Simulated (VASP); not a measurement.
# WSe2: the relaxed cell at several levels, part 2 of 4

Aim: relax WSe2 at several levels and hold each cell against experiment. The start is a cell from a database of measured crystal structures.

VASP 6.6.1, plane waves and PAW; the level of theory is named at each step.

So far. Step 2 (Relaxation with LDA): It ends with a largest force of 0.003 eV/Å and a pressure of -0.04 GPa. The volume lies -3.2 % from that of the database's start, which holds the thermal and zero-point expansion of its experiment. LDA is known to overbind. The conventional cell has a = 3.255 and c = 12.829 Å.

The database entry behind the starting cell differs from later determinations by our own check (a about 0.2 % long), so it need not match the best structure at ambient conditions.

## (3) Relaxation with PBEsol

This step: PBEsol; plane waves and PAW (W, Se) (VASP 6.6.1).

PBEsol restores the gradient expansion of exchange and is tuned for the cells of solids.

The input, INCAR:

```
SYSTEM = WSe2
PREC = Accurate
ENCUT = 520
EDIFF = 1E-06
NELM = 100
ISMEAR = -1
SIGMA = 0.05
LREAL = .FALSE.
ALGO = Normal
GGA = PS
NBANDS = 24
LASPH = .TRUE.
LORBIT = 11
LWAVE = .FALSE.
LCHARG = .FALSE.
KPAR = 4
IBRION = 2
NSW = 60
ISIF = 3
EDIFFG = -0.01
```

The input, POSCAR:

```
WSe2
1.0
    3.2900000000      0.0000000000      0.0000000000
   -1.6450000000      2.8492235785      0.0000000000
    0.0000000000      0.0000000000     12.9700000000
W Se
2 4
Direct
    0.3333333333      0.6666666667      0.2500000000
    0.6666666667      0.3333333333      0.7500000000
    0.3333333333      0.6666666667      0.6210000000
    0.6666666667      0.3333333333      0.1210000000
    0.3333333333      0.6666666667      0.8790000000
    0.6666666667      0.3333333333      0.3790000000
```

The input, KPOINTS:

```
Automatic mesh
0
Gamma
8 8 2
0 0 0
```

Potentials, in the order of the species: W and Se (PBE family, release 64).

Command:

```sh
mpirun -np 4 vasp_std
```

The log of the run:

```text
[banner, memory and clock lines left out]
running    4 mpi-ranks, on    1 nodes
 distrk:  each k-point on    1 cores,    4 groups
 distr:  one band on    1 cores,    1 groups

 POSCAR found type information on POSCAR W Se
 POSCAR found :  2 types and       6 ions
 [... a notice as in an earlier step ...]

 LDA part: xc-table for (Slater+PW92), standard interpolation
 POSCAR, INCAR and KPOINTS ok, starting setup
 FFT: planning ... GRIDC
 FFT: planning ... GRID_SOFT
 FFT: planning ... GRID
 WAVECAR not read
 entering main loop
       N       E                     dE             d eps       ncg     rms          rms(c)
DAV:   1     0.186668792714E+03    0.18667E+03   -0.15621E+04   960   0.131E+03
DAV:   2    -0.331582052486E+02   -0.21983E+03   -0.21167E+03  1328   0.266E+02
DAV:   3    -0.483913881061E+02   -0.15233E+02   -0.15106E+02  1264   0.693E+01
DAV:   4    -0.487314200487E+02   -0.34003E+00   -0.33901E+00  1336   0.107E+01
DAV:   5    -0.487374766871E+02   -0.60566E-02   -0.60485E-02  1304   0.126E+00    0.320E+01
DAV:   6    -0.471230712147E+02    0.16144E+01   -0.77496E+00  1432   0.132E+01    0.126E+01
DAV:   7    -0.468595886100E+02    0.26348E+00   -0.41407E+00  1312   0.103E+01    0.790E+00
DAV:   8    -0.466691902545E+02    0.19040E+00   -0.63209E-01  1344   0.476E+00    0.605E-01
DAV:   9    -0.466677723202E+02    0.14179E-02   -0.55576E-02  1280   0.127E+00    0.426E-01
DAV:  10    -0.466670317450E+02    0.74058E-03   -0.54906E-03  1240   0.421E-01    0.230E-01
DAV:  11    -0.466669844436E+02    0.47301E-04   -0.74464E-04  1240   0.142E-01    0.167E-01
DAV:  12    -0.466669839002E+02    0.54343E-06   -0.22193E-04  1344   0.838E-02    0.380E-02
DAV:  13    -0.466669857331E+02   -0.18329E-05   -0.15524E-05  1352   0.214E-02    0.100E-02
DAV:  14    -0.466669856136E+02    0.11945E-06   -0.12419E-06   792   0.664E-03
   1 F= -.46666986E+02 E0= -.46666985E+02  d E =-.466670E+02
 curvature:   0.00 expect dE= 0.000E+00 dE for cont linesearch  0.000E+00
 trial: gam= 0.00000 g(F)=  0.439E-02 g(S)=  0.352E-01 ort = 0.000E+00 (trialstep = 0.100E+01)
 search vector abs. value=  0.396E-01
 bond charge predicted
       N       E                     dE             d eps       ncg     rms          rms(c)
DAV:   1    -0.467077836322E+02   -0.40798E-01   -0.21815E+00   976   0.800E+00    0.258E+00
DAV:   2    -0.466681933028E+02    0.39590E-01   -0.83396E-02  1112   0.163E+00    0.174E+00
DAV:   3    -0.466519843591E+02    0.16209E-01   -0.53492E-02  1096   0.108E+00    0.215E-01
DAV:   4    -0.466519434037E+02    0.40955E-04   -0.17167E-03  1208   0.231E-01    0.183E-01
DAV:   5    -0.466519592237E+02   -0.15820E-04   -0.29675E-04  1312   0.116E-01    0.440E-02
DAV:   6    -0.466519352792E+02    0.23945E-04   -0.86824E-05  1272   0.431E-02    0.889E-03
DAV:   7    -0.466519341322E+02    0.11470E-05   -0.17154E-05  1136   0.213E-02    0.115E-02
DAV:   8    -0.466519334704E+02    0.66175E-06   -0.85713E-07   672   0.500E-03
   2 F= -.46651933E+02 E0= -.46651933E+02  d E =0.150521E-01
[... from here on, the cycles between the ionic steps are left out ...]
   3 F= -.46674367E+02 E0= -.46674366E+02  d E =-.738153E-02
   4 F= -.46676759E+02 E0= -.46676758E+02  d E =-.239184E-02
   5 F= -.46676759E+02 E0= -.46676759E+02  d E =-.239209E-02
   6 F= -.46677230E+02 E0= -.46677230E+02  d E =-.470929E-03
   7 F= -.46678408E+02 E0= -.46678407E+02  d E =-.164860E-02
   8 F= -.46679784E+02 E0= -.46679783E+02  d E =-.302432E-02
   9 F= -.46679263E+02 E0= -.46679263E+02  d E =-.250366E-02
 curvature:  23.06 expect dE= 0.559E-02 dE for cont linesearch  0.183E-02
 ZBRENT: bracketing found
 ZBRENT: interpolating
 opt :  12.9108  next Energy=   -46.680096 (dE=-0.334E-02)
 bond charge predicted
       N       E                     dE             d eps       ncg     rms          rms(c)
DAV:   1    -0.466895732750E+02   -0.10310E-01   -0.14537E+00   960   0.555E+00    0.826E-01
DAV:   2    -0.466828187618E+02    0.67545E-02   -0.72784E-02  1032   0.170E+00    0.386E-01
DAV:   3    -0.466810616212E+02    0.17571E-02   -0.28469E-03  1224   0.288E-01    0.216E-01
DAV:   4    -0.466800522726E+02    0.10093E-02   -0.34868E-03  1000   0.245E-01    0.725E-02
DAV:   5    -0.466800454242E+02    0.68484E-05   -0.18964E-04  1328   0.820E-02    0.732E-02
DAV:   6    -0.466800504672E+02   -0.50430E-05   -0.40846E-05  1304   0.345E-02    0.356E-02
DAV:   7    -0.466800477964E+02    0.26708E-05   -0.35258E-05  1280   0.334E-02    0.444E-03
DAV:   8    -0.466800477670E+02    0.29342E-07   -0.16750E-06   784   0.787E-03
  10 F= -.46680048E+02 E0= -.46680047E+02  d E =-.328853E-02
 curvature:  -3.93 expect dE=-0.189E-03 dE for cont linesearch -0.314E-05
 trial: gam= 0.19179 g(F)=  0.585E-06 g(S)=  0.476E-04 ort =-0.223E-04 (trialstep = 0.328E+01)
 search vector abs. value=  0.626E-04
 reached required accuracy - stopping structural energy minimisation
```

It took 50 s on 4 MPI ranks of Intel Xeon 6975P-C (Granite Rapids), shared host; peak memory 1 GiB; 3.3 min of CPU time.

OUTCAR, selected parts (step 3):

```text
 Found     20 irreducible k-points:

   NELECT =      36.0000    total number of electrons

 E-fermi :   5.5202

 k-point     1 :       0.0000    0.0000    0.0000
  band No.  band energies     occupation
    ...
     14       3.6303      2.00000
     15       3.6303      2.00000
     16       3.8395      2.00000
     17       3.9129      2.00000
     18       5.0010      1.99994
     19       7.8265      0.00000
     20       7.8265      0.00000
     21       7.8677      0.00000
     22       7.8677      0.00000
     23       7.9478      0.00000
    ...

 k-point     2 :       0.1250    0.0000    0.0000
  band No.  band energies     occupation
    ...
     14       3.2557      2.00000
     15       3.4465      2.00000
     16       3.9589      2.00000
     17       4.1398      2.00000
     18       4.6632      2.00000
     19       7.1114      0.00000
     20       7.4091      0.00000
     21       7.5386      0.00000
     22       7.5817      0.00000
     23       7.6306      0.00000
    ...

  Total       -0.0543961     -0.0543961     -0.0002258      0.0000000      0.0000000      0.0000000
  in kB       -0.7120986     -0.7120986     -0.0029565      0.0000000      0.0000000      0.0000000
  external PRESSURE =      -0.4757179 kB  Pullay stress =       0.0000000 kB

  energy-cutoff  :      520.00
  volume of cell :      122.39
      direct lattice vectors                 reciprocal lattice vectors
     3.269495715 -0.000000000  0.000000000     0.305857566  0.176586948  0.000000000
    -1.634747858  2.831466347 -0.000000000     0.000000000  0.353173896  0.000000000
    -0.000000000 -0.000000000 13.220448021     0.000000000  0.000000000  0.075640402

 POSITION                                       TOTAL-FORCE (eV/Angst)
 -----------------------------------------------------------------------------------
     -0.00000      1.88764      3.30511        -0.000000     -0.000000      0.000000
      1.63475      0.94382      9.91534        -0.000000      0.000000      0.000000
     -0.00000      1.88764      8.24161         0.000000      0.000000     -0.001741
      1.63475      0.94382      1.63139        -0.000000     -0.000000     -0.001741
     -0.00000      1.88764     11.58906         0.000000      0.000000      0.001741
      1.63475      0.94382      4.97884        -0.000000      0.000000      0.001741
 -----------------------------------------------------------------------------------
    total drift:                               -0.000000      0.000000     -0.000000

  FREE ENERGIE OF THE ION-ELECTRON SYSTEM (eV)
  ---------------------------------------------------
  free  energy   TOTEN  =       -46.6800477670 eV

  energy  without entropy=      -46.6800471134  energy(sigma->0) =      -46.68004744

 total charge
# of ion       s       p       d       tot
------------------------------------------
    1        0.539   0.633   4.236   5.408
    2        0.539   0.633   4.236   5.408
    3        1.477   2.345   0.072   3.894
    4        1.477   2.345   0.072   3.894
    5        1.477   2.345   0.072   3.894
    6        1.477   2.345   0.072   3.894
--------------------------------------------------
tot          6.984  10.645   8.761  26.390

[... 9 parts as in an earlier step ...]

[... 5 further parts left out ...]
```

CONTCAR:

```
WSe2
   1.00000000000000
     3.2694957154221402   -0.0000000000000000    0.0000000000000000
    -1.6347478577110701    2.8314663471682251   -0.0000000000000000
    -0.0000000000000000   -0.0000000000000000   13.2204480214067370
  W               Se
     2     4
Direct
     0.3333333332999970    0.6666666667000030    0.2500000000000000
     0.6666666667000030    0.3333333332999970    0.7500000000000000
     0.3333333332999970    0.6666666667000030    0.6233988553302763
     0.6666666667000030    0.3333333332999970    0.1233988553302763
     0.3333333332999970    0.6666666667000030    0.8766011446697237
     0.6666666667000030    0.3333333332999970    0.3766011446697237
```

The bonds form layers, held to each other by dispersion, which PBEsol lacks, so the spacing between them is unreliable. The PAW data sets were made with PBE, which is usual practice but a small mismatch for other functionals.

The steps of the relaxation:

```csv
step,energy less that of the first step (eV),largest force (eV/Å),pressure (GPa),volume (Å³)
1,0.0000,0.1509,-1.50,121.58
2,0.0151,0.3859,3.23,118.27
3,-0.0074,0.0393,0.15,120.36
4,-0.0098,0.0499,0.08,120.26
5,-0.0098,0.0491,0.08,120.26
6,-0.0102,0.0456,0.07,120.40
7,-0.0114,0.0359,0.03,120.83
8,-0.0128,0.0166,-0.02,121.70
9,-0.0123,0.0230,-0.08,123.43
10,-0.0131,0.0017,-0.05,122.39
```

| conventional cell, symmetrised | before | after | change |
| --- | --- | --- | --- |
| a (Å) | 3.290 | 3.269 | -0.6 % |
| b (Å) | 3.290 | 3.269 | -0.6 % |
| c (Å) | 12.970 | 13.220 | +1.9 % |
| volume (Å³/atom) | 20.26 | 20.40 | +0.7 % |

The atoms that moved most (Å, as changes of fractional coordinates times the final cell):

```
atom     dx     dy      dz  length
 Se3  0.000  0.000   0.032   0.032
 Se4  0.000  0.000   0.032   0.032
 Se5  0.000  0.000  -0.032   0.032
 Se6  0.000  0.000  -0.032   0.032
```

Final coordinates:

```xyz
6
Lattice="3.2695 0.0000 0.0000 -1.6347 2.8315 0.0000 0.0000 0.0000 13.2204" Properties=species:S:1:pos:R:3 pbc="T T T"
W     0.0000    1.8876    3.3051
W     1.6347    0.9438    9.9153
Se    0.0000    1.8876    8.2416
Se    1.6347    0.9438    1.6314
Se    0.0000    1.8876   11.5891
Se    1.6347    0.9438    4.9788
```

This step gave:

| Item | Value |
| --- | --- |
| free energy (TOTEN) | -46.68 eV |
| Fermi energy | 5.520 eV |
| pressure | -0.04757 GPa |
| SCF cycles over all ionic steps | 75 |
| gap on the k-mesh | 1.161 eV |
| least direct gap on the k-mesh | 1.947 eV |

It ends at 20.40 Å³/atom, +0.7 % from the start, with -0.05 GPa left. The conventional cell has a = 3.269 and c = 13.220 Å.

## (4) Relaxation with PBE

This step: PBE; plane waves and PAW (W, Se) (VASP 6.6.1).

PBE, the usual starting point, adds the gradient of the density.

INCAR, as its differences from that of step 3:

```diff
@@ -9,3 +9,3 @@
 ALGO = Normal
-GGA = PS
+GGA = PE
 NBANDS = 24
```

POSCAR is that of step 3.

KPOINTS is that of step 3.

Command:

```sh
mpirun -np 4 vasp_std
```

The log of the run:

```text
[banner, memory and clock lines left out]
running    4 mpi-ranks, on    1 nodes
[...]
LDA part: xc-table for (Slater+PW92), standard interpolation
 POSCAR, INCAR and KPOINTS ok, starting setup
[...]
entering main loop
       N       E                     dE             d eps       ncg     rms          rms(c)
DAV:   1     0.190895133675E+03    0.19090E+03   -0.15635E+04   960   0.131E+03
DAV:   2    -0.296544622818E+02   -0.22055E+03   -0.21295E+03  1328   0.266E+02
DAV:   3    -0.449490606842E+02   -0.15295E+02   -0.15168E+02  1280   0.689E+01
DAV:   4    -0.452595726031E+02   -0.31051E+00   -0.30951E+00  1304   0.105E+01
[...]
DAV:  12    -0.432460699625E+02   -0.54273E-04   -0.23260E-04  1280   0.855E-02    0.296E-02
DAV:  13    -0.432460746527E+02   -0.46902E-05   -0.17933E-05  1368   0.234E-02    0.703E-03
DAV:  14    -0.432460750145E+02   -0.36182E-06   -0.19621E-06   968   0.785E-03
   1 F= -.43246075E+02 E0= -.43246074E+02  d E =-.432461E+02
[... from here on, the cycles between the ionic steps are left out ...]
   2 F= -.43181028E+02 E0= -.43181028E+02  d E =0.650467E-01
   4 F= -.43283491E+02 E0= -.43283490E+02  d E =-.110255E-01
   7 F= -.43321417E+02 E0= -.43321417E+02  d E =-.258112E-01
  10 F= -.43346473E+02 E0= -.43346473E+02  d E =-.508675E-01
  13 F= -.43353894E+02 E0= -.43353894E+02  d E =-.296608E-02
  16 F= -.43354554E+02 E0= -.43354554E+02  d E =-.127319E-03
  19 F= -.43354966E+02 E0= -.43354966E+02  d E =-.126735E-03
  22 F= -.43355053E+02 E0= -.43355053E+02  d E =-.556827E-04
  25 F= -.43355422E+02 E0= -.43355422E+02  d E =-.424384E-03
  28 F= -.43355713E+02 E0= -.43355713E+02  d E =-.234157E-03
  31 F= -.43356182E+02 E0= -.43356182E+02  d E =-.915248E-04
  34 F= -.43356181E+02 E0= -.43356181E+02  d E =-.906838E-04
  37 F= -.43356264E+02 E0= -.43356264E+02  d E =-.828988E-04
  38 F= -.43356287E+02 E0= -.43356287E+02  d E =-.105837E-03
  39 F= -.43356284E+02 E0= -.43356284E+02  d E =-.103089E-03
[...]
reached required accuracy - stopping structural energy minimisation
```

Run time: 2.7 min. Hardware: 4 MPI ranks; peak memory 1 GiB; 11 min of CPU time.

From OUTCAR (step 4):

```text
  Total       -0.0446747     -0.0446747      0.0053046     -0.0000000      0.0000000      0.0000000
  in kB       -0.5116252     -0.5116252      0.0607498     -0.0000000      0.0000000      0.0000000
  external PRESSURE =      -0.3208335 kB  Pullay stress =       0.0000000 kB

 POSITION                                       TOTAL-FORCE (eV/Angst)
 -----------------------------------------------------------------------------------
     -0.00000      1.91521      3.67009         0.000000     -0.000000      0.000000
      1.65862      0.95760     11.01026         0.000000     -0.000000      0.000000
     -0.00000      1.91521      9.33326        -0.000000      0.000000      0.009525
      1.65862      0.95760      1.99309        -0.000000     -0.000000      0.009525
     -0.00000      1.91521     12.68725        -0.000000      0.000000     -0.009525
      1.65862      0.95760      5.34708         0.000000     -0.000000     -0.009525
 -----------------------------------------------------------------------------------
    total drift:                               -0.000000      0.000000     -0.000000

  FREE ENERGIE OF THE ION-ELECTRON SYSTEM (eV)
  ---------------------------------------------------
  free  energy   TOTEN  =       -43.3562840298 eV

  energy  without entropy=      -43.3562840039  energy(sigma->0) =      -43.35628402

[... 2 parts as in an earlier step ...]

[... 2 further parts left out ...]
[key lines of the parts left out:]
E-fermi :   4.4067
```

The bonds form layers, held to each other by dispersion, which PBE lacks, so the spacing between them is unreliable. After so large a change of volume the plane waves of the start cell no longer fit, so the final stress carries a basis-set error.

Step by step (22 of 39):

```
step  energy less that of the first step (eV)  largest force (eV/Å)  pressure (GPa)  volume (Å³)
   1                                   0.0000                0.1279            3.30       121.58
   3                                  -0.0264                0.2756            0.12       124.13
   5                                  -0.0495                0.0161           -0.14       127.43
   6                                  -0.0571                0.0167           -0.12       127.88
   8                                  -0.0959                0.0161            0.34       131.86
  10                                  -0.1004                0.0390            1.07       134.56
  12                                  -0.1049                0.1190           -0.06       136.63
  14                                  -0.1084                0.0173           -0.09       137.86
  15                                  -0.1085                0.0104            0.10       137.75
  17                                  -0.1086                0.0035            0.09       137.80
  19                                  -0.1089                0.0303            0.00       138.15
  21                                  -0.1089                0.0452           -0.13       138.38
  23                                  -0.1091                0.0366           -0.12       138.59
  25                                  -0.1093                0.0022           -0.15       139.58
  26                                  -0.1094                0.0100           -0.16       139.28
  28                                  -0.1096                0.0275            0.12       139.23
  30                                  -0.1100                0.0003            0.15       139.51
  32                                  -0.1101                0.0272           -0.03       139.77
  34                                  -0.1101                0.0239           -0.03       139.74
  35                                  -0.1101                0.0237           -0.02       139.74
  37                                  -0.1102                0.0008           -0.03       140.02
  39                                  -0.1102                0.0095           -0.03       139.90
```

```
     cell as run  before   after   change
           a (Å)   3.290   3.317   +0.8 %
           b (Å)   3.290   3.317   +0.8 %
           c (Å)  12.970  14.680  +13.2 %
volume (Å³/atom)   20.26   23.32  +15.1 %
```

The atoms that moved most (Å, as changes of fractional coordinates times the final cell):

```
atom     dx     dy      dz  length
 Se4  0.000  0.000   0.217   0.217
 Se6  0.000  0.000  -0.217   0.217
 Se3  0.000  0.000   0.217   0.217
 Se5  0.000  0.000  -0.217   0.217
```

The relaxed structure:

```xyz
6
Lattice="3.3172 0.0000 0.0000 -1.6586 2.8728 0.0000 0.0000 0.0000 14.6803" Properties=species:S:1:pos:R:3 pbc="T T T"
W     0.0000    1.9152    3.6701
W     1.6586    0.9576   11.0103
Se    0.0000    1.9152    9.3333
Se    1.6586    0.9576    1.9931
Se    0.0000    1.9152   12.6873
Se    1.6586    0.9576    5.3471
```

It ends at 23.32 Å³/atom, +15.1 % from the start, with -0.03 GPa left. The conventional cell has a = 3.317 and c = 14.680 Å. That is far more than a functional's usual error.

(Part 2 of 4 ends here.)

[Lines on the potential files, build, host, timing and source positions are cut from VASP's logs without a mark.]

[Logs are printed without paths, hosts, clocks, repeated set-up lines and the standing remarks that a program may print on its own settings, such as how far it seeks lower states.]

[Hosts, paths, dates, database ids (printed as entryN), source tags and the programs' standing remarks are cut or masked in the printed files.]

[A measured line is paired with the nearest computed mode of its activity, which favours agreement.]

[In band tables of VASP the shares of atoms and orbitals are scaled to a sum of 1 inside the atoms' spheres.]
